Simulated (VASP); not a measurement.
# ZrPbO3 (P4/mmm) in VASP: notebook, part 2 of 2

VASP 6.6.1.

## 3. Single point, PBEsol (strain +0.030 along x and y, +0.015 along z)

Input file INCAR:

```
PREC = Accurate
ENCUT = 520
EDIFF = 1E-7
ISMEAR = 0
SIGMA = 0.05
LREAL = F
LASPH = T
NELM = 80
ALGO = Normal
ISIF = 2
LWAVE = F
LCHARG = F
GGA = PS
NBANDS = 30
```

Input file KPOINTS:

```
regular mesh
0
Gamma
  8 8 8
```

Input file POSCAR:

```
ZrPbO3
1.0
    4.2655257453      0.0000000000      0.0000000000
    0.0000000000      4.2655257453      0.0000000000
    0.0000000000      0.0000000000      4.2034064384
Zr Pb O
1 1 3
Direct
    0.0000000000      0.0000000000      0.0000000000
    0.5000000000      0.5000000000      0.5000000000
    0.5000000000      0.0000000000      0.0000000000
    0.0000000000      0.0000000000      0.5000000000
    0.0000000000      0.5000000000      0.0000000000
```

Potentials or basis: VASP PAW PBE potentials, release 64 (Zr_sv, Pb_d, O).

Command:

```bash
$ cat potpaw_PBE.64/Zr_sv/POTCAR potpaw_PBE.64/Pb_d/POTCAR potpaw_PBE.64/O/POTCAR > POTCAR
$ mpirun -np 1 vasp_std > vasp.out
```

OUTCAR:

```text
PREC = Accurate
   ENCUT = 520
   EDIFF = 1E-7
   ISMEAR = 0
   LREAL = F
   LASPH = T
   NELM = 80
   ISIF = 2
   GGA = PS

 ion  position               nearest neighbor table
   1  0.000  0.000  0.000-   4 2.10   4 2.10   5 2.13   3 2.13   5 2.13   3 2.13   2 3.68   2 3.68
                             2 3.68   2 3.68   2 3.68   2 3.68   2 3.68   2 3.68
   2  0.500  0.500  0.500-   3 2.99   5 2.99   3 2.99   5 2.99   3 2.99   3 2.99   5 2.99   5 2.99
                             4 3.02   4 3.02   4 3.02   4 3.02   1 3.68   1 3.68   1 3.68   1 3.68
   3  0.500  0.000  0.000-   1 2.13   1 2.13   2 2.99   2 2.99   2 2.99   2 2.99
   4  0.000  0.000  0.500-   1 2.10   1 2.10   2 3.02   2 3.02   2 3.02   2 3.02
   5  0.000  0.500  0.000-   1 2.13   1 2.13   2 2.99   2 2.99   2 2.99   2 2.99

  LATTYP: Found a simple tetragonal cell.
 ALAT       =     4.2655257453
 C/A-ratio  =     0.9854368932

  Lattice vectors:

 A1 = (   4.2655257453,   0.0000000000,   0.0000000000)
 A2 = (   0.0000000000,   4.2655257453,   0.0000000000)
 A3 = (   0.0000000000,   0.0000000000,   4.2034064384)

Analysis of symmetry for initial positions (statically):
=====================================================================
 Subroutine PRICEL returns:
 Original cell was already a primitive cell.

 Routine SETGRP: Setting up the symmetry group for a
 simple tetragonal supercell.

 Subroutine GETGRP returns: Found 16 space group operations
 (whereof 16 operations were pure point group operations)
 out of a pool of 16 trial point group operations.

The static configuration has the point symmetry D_4h.

Analysis of symmetry for dynamics (positions and initial velocities):
=====================================================================
 Subroutine PRICEL returns:
 Original cell was already a primitive cell.

 Routine SETGRP: Setting up the symmetry group for a
[... 126 lines left out ...]
   EFERMI =   0.00;   METHOD = LEGACY
   ISMEAR =     0;   SIGMA  =   0.05  broadening in eV -4-tet -1-fermi 0-gaus
   EFERMI_NEDOS =   21; number of points for ismear=-14 and -15
   IALGO  =     38    algorithm
   IMIX   =      4    mixing-type and parameters
     AMIX     =   0.40;   BMIX     =  1.00
     AMIX_MAG =   1.60;   BMIX_MAG =  1.00
  volume/ion in A,a.u.               =      15.30       103.22
  Fermi-wavevector in a.u.,A,eV,Ry     =   1.361581  2.573015 25.223887  1.853903
  Thomas-Fermi vector in A             =   2.488145
   LORBIT       =      0    0 simple, 1 ext, 2 COOP (PROOUT), +10 PAW based schemes
   GGA     = PS    functional components
   LHFCALC =     F    Hartree Fock is set to
   AEXX    =    0.0000 exact exchange contribution
   IVDW    =     0    specifies the selected vdW correction
   LEPSILON=     F    determine dielectric tensor
   LRPA    =     F    only Hartree local field effects (RPA)
 non-spin polarized calculation
 Gauss-broadening in eV      SIGMA  =   0.05
  energy-cutoff  :      520.00
  volume of cell :       76.48
 maximum number of plane-waves:      2072
 NGX is ok and might be reduce to    32
   NGX = 15   NGY = 15   NGZ = 15

 number of electron      43.9999988 magnetization

 Free energy of the ion-electron system (eV)
  ---------------------------------------------------
  ext. energy  EPLUGINS =         0.00000000
  ---------------------------------------------------
  free energy    TOTEN  =       -40.90840712 eV

  energy without entropy =      -40.90840712  energy(sigma->0) =      -40.90840712

 E-fermi :   5.0457     XC(G=0): -10.8990

 val. band max:        4.7268245524   @ k =   0.5000   0.0000   0.5000
 cond. band min:       6.7753332888   @ k =   0.0000   0.0000   0.5000
 fundamental gap:      2.0485087363
 Fermi energy:         5.0457310749

 k-point     1 :       0.0000    0.0000    0.0000
  band No.  band energies     occupation
      1     -42.4792      2.00000
      2     -20.6305      2.00000
      3     -20.6143      2.00000
      4     -20.6143      2.00000
      5     -11.7962      2.00000
      6     -11.4976      2.00000
[... 781 lines left out ...]
     29      12.4455      0.00000
     30      14.3871      0.00000

 [... further k-points ...]
[... 5 lines left out ...]
  --------------------------------------------------------------------------------------
  -------------------------------------------------------------------------------------
  Total       -5.4021046     -5.4021046     -4.2085246      0.0000000      0.0000000      0.0000000
  in kB     -113.1688887   -113.1688887    -88.1645381      0.0000000      0.0000000      0.0000000
  external PRESSURE =    -104.8341052 kB  Pullay stress =       0.0000000 kB

 VOLUME and BASIS-vectors are now :
 -----------------------------------------------------------------------------
  energy-cutoff  :      520.00
  volume of cell :       76.48
      direct lattice vectors                 reciprocal lattice vectors
     4.265525745  0.000000000  0.000000000     0.234437689  0.000000000  0.000000000
     0.000000000  4.265525745  0.000000000     0.000000000  0.234437689  0.000000000
     0.000000000  0.000000000  4.203406438     0.000000000  0.000000000  0.237902286

 POSITION                                       TOTAL-FORCE (eV/Angst)
 -----------------------------------------------------------------------------------
      0.00000      0.00000      0.00000         0.000000      0.000000      0.000000
      2.13276      2.13276      2.10170         0.000000      0.000000      0.000000
      2.13276      0.00000      0.00000         0.000000      0.000000      0.000000
      0.00000      0.00000      2.10170         0.000000      0.000000      0.000000
      0.00000      2.13276      0.00000         0.000000      0.000000      0.000000
 -----------------------------------------------------------------------------------
    total drift:                                0.000000      0.000000     -0.000000

  FREE ENERGIE OF THE ION-ELECTRON SYSTEM (eV)
  ---------------------------------------------------
  free  energy   TOTEN  =       -40.9084071245 eV

  energy  without entropy=      -40.9084071245  energy(sigma->0) =      -40.90840712
```

OSZICAR:

```text
N       E                     dE             d eps       ncg     rms          rms(c)
DAV:   1     0.522694024621E+03    0.52269E+03   -0.22801E+04  4500   0.166E+03
DAV:   2     0.136599101416E+02   -0.50903E+03   -0.47619E+03  4936   0.464E+02
DAV:   3    -0.456295386794E+02   -0.59289E+02   -0.57697E+02  5668   0.164E+02
DAV:   4    -0.487914610409E+02   -0.31619E+01   -0.31529E+01  7324   0.344E+01
DAV:   5    -0.488969057811E+02   -0.10544E+00   -0.10539E+00  6328   0.515E+00    0.267E+01
DAV:   6    -0.413254829189E+02    0.75714E+01   -0.38810E+01  5962   0.383E+01    0.105E+01
DAV:   7    -0.410165966470E+02    0.30889E+00   -0.33427E+00  5964   0.111E+01    0.839E+00
DAV:   8    -0.409346053837E+02    0.81991E-01   -0.74278E-01  5954   0.864E+00    0.397E+00
DAV:   9    -0.409078355251E+02    0.26770E-01   -0.12544E-01  6392   0.272E+00    0.435E-01
DAV:  10    -0.409093047938E+02   -0.14693E-02   -0.13169E-02  5850   0.116E+00    0.755E-01
DAV:  11    -0.409084189176E+02    0.88588E-03   -0.26290E-03  6122   0.570E-01    0.112E-01
DAV:  12    -0.409083942106E+02    0.24707E-04   -0.36304E-04  6018   0.166E-01    0.451E-02
DAV:  13    -0.409084082294E+02   -0.14019E-04   -0.46840E-05  6206   0.792E-02    0.202E-02
DAV:  14    -0.409084073898E+02    0.83957E-06   -0.46851E-06  6062   0.232E-02    0.194E-03
DAV:  15    -0.409084071858E+02    0.20398E-06   -0.56515E-07  5894   0.541E-03    0.497E-04
DAV:  16    -0.409084071245E+02    0.61380E-07   -0.30234E-08  3336   0.169E-03
   1 F= -.40908407E+02 E0= -.40908407E+02  d E =-.438659E-21
```

stdout:

```text
POSCAR found type information on POSCAR ZrPbO
 POSCAR found :  3 types and       5 ions
 scaLAPACK will be used
 -----------------------------------------------------------------------------
|                                                                             |
|                                                                             |
|     You enforced a specific xc type in the INCAR file but a different       |
|     I HOPE YOU KNOW WHAT YOU ARE DOING!                                     |
|                                                                             |
 -----------------------------------------------------------------------------

 LDA part: xc-table for (Slater+PW92), standard interpolation
 POSCAR, INCAR and KPOINTS ok, starting setup
 FFT: planning ... GRIDC
 FFT: planning ... GRID_SOFT
 FFT: planning ... GRID
 WAVECAR not read
 entering main loop
```

Wall time 1.7 min (1 thread of Intel Xeon 6975P-C (Granite Rapids), shared host); peak memory 0.28 GiB.

What came out:

* Free energy: -40.9084 eV
* Pressure: -10.5 GPa
* Band gap on the k mesh: 2.05 eV (least direct gap 2.22 eV)

Levels at points of the mesh, in eV from the valence-band top:
```tsv
k point	band 18	band 19	band 20	band 21	band 22	band 23	band 24	band 25	band 26	band 27
(0.00, 0.00, 0.00)	-0.95	-0.91	-0.52	-0.52	-0.48	3.43	3.46	3.46	5.89	5.89
(0.50, 0.00, 0.00)	-1.51	-1.17	-0.53	-0.50	-0.23	2.13	3.51	4.66	4.72	6.08
(0.50, 0.50, 0.00)	-1.88	-1.88	-1.63	-0.90	-0.03	4.02	4.02	4.09	5.40	5.40
(0.00, 0.00, 0.50)	-1.57	-1.16	-0.54	-0.54	-0.18	2.05	3.48	4.70	4.70	6.13
(0.50, 0.00, 0.50)	-2.02	-1.92	-1.77	-0.97	0.00	3.97	4.05	4.13	5.39	5.56
(0.50, 0.50, 0.50)	-3.64	-3.51	-0.05	-0.02	-0.02	5.20	5.22	5.22	6.56	6.69
```

Caveat: the cell differs from its parent crystal (strain +0.030 along x and y, +0.015 along z); the cell stands under tension; the PAW data sets were made with another functional, which shifts forces and pressure a little; spin-orbit coupling is left out, which moves the levels of the heavy elements. A k mesh can miss the band edges.
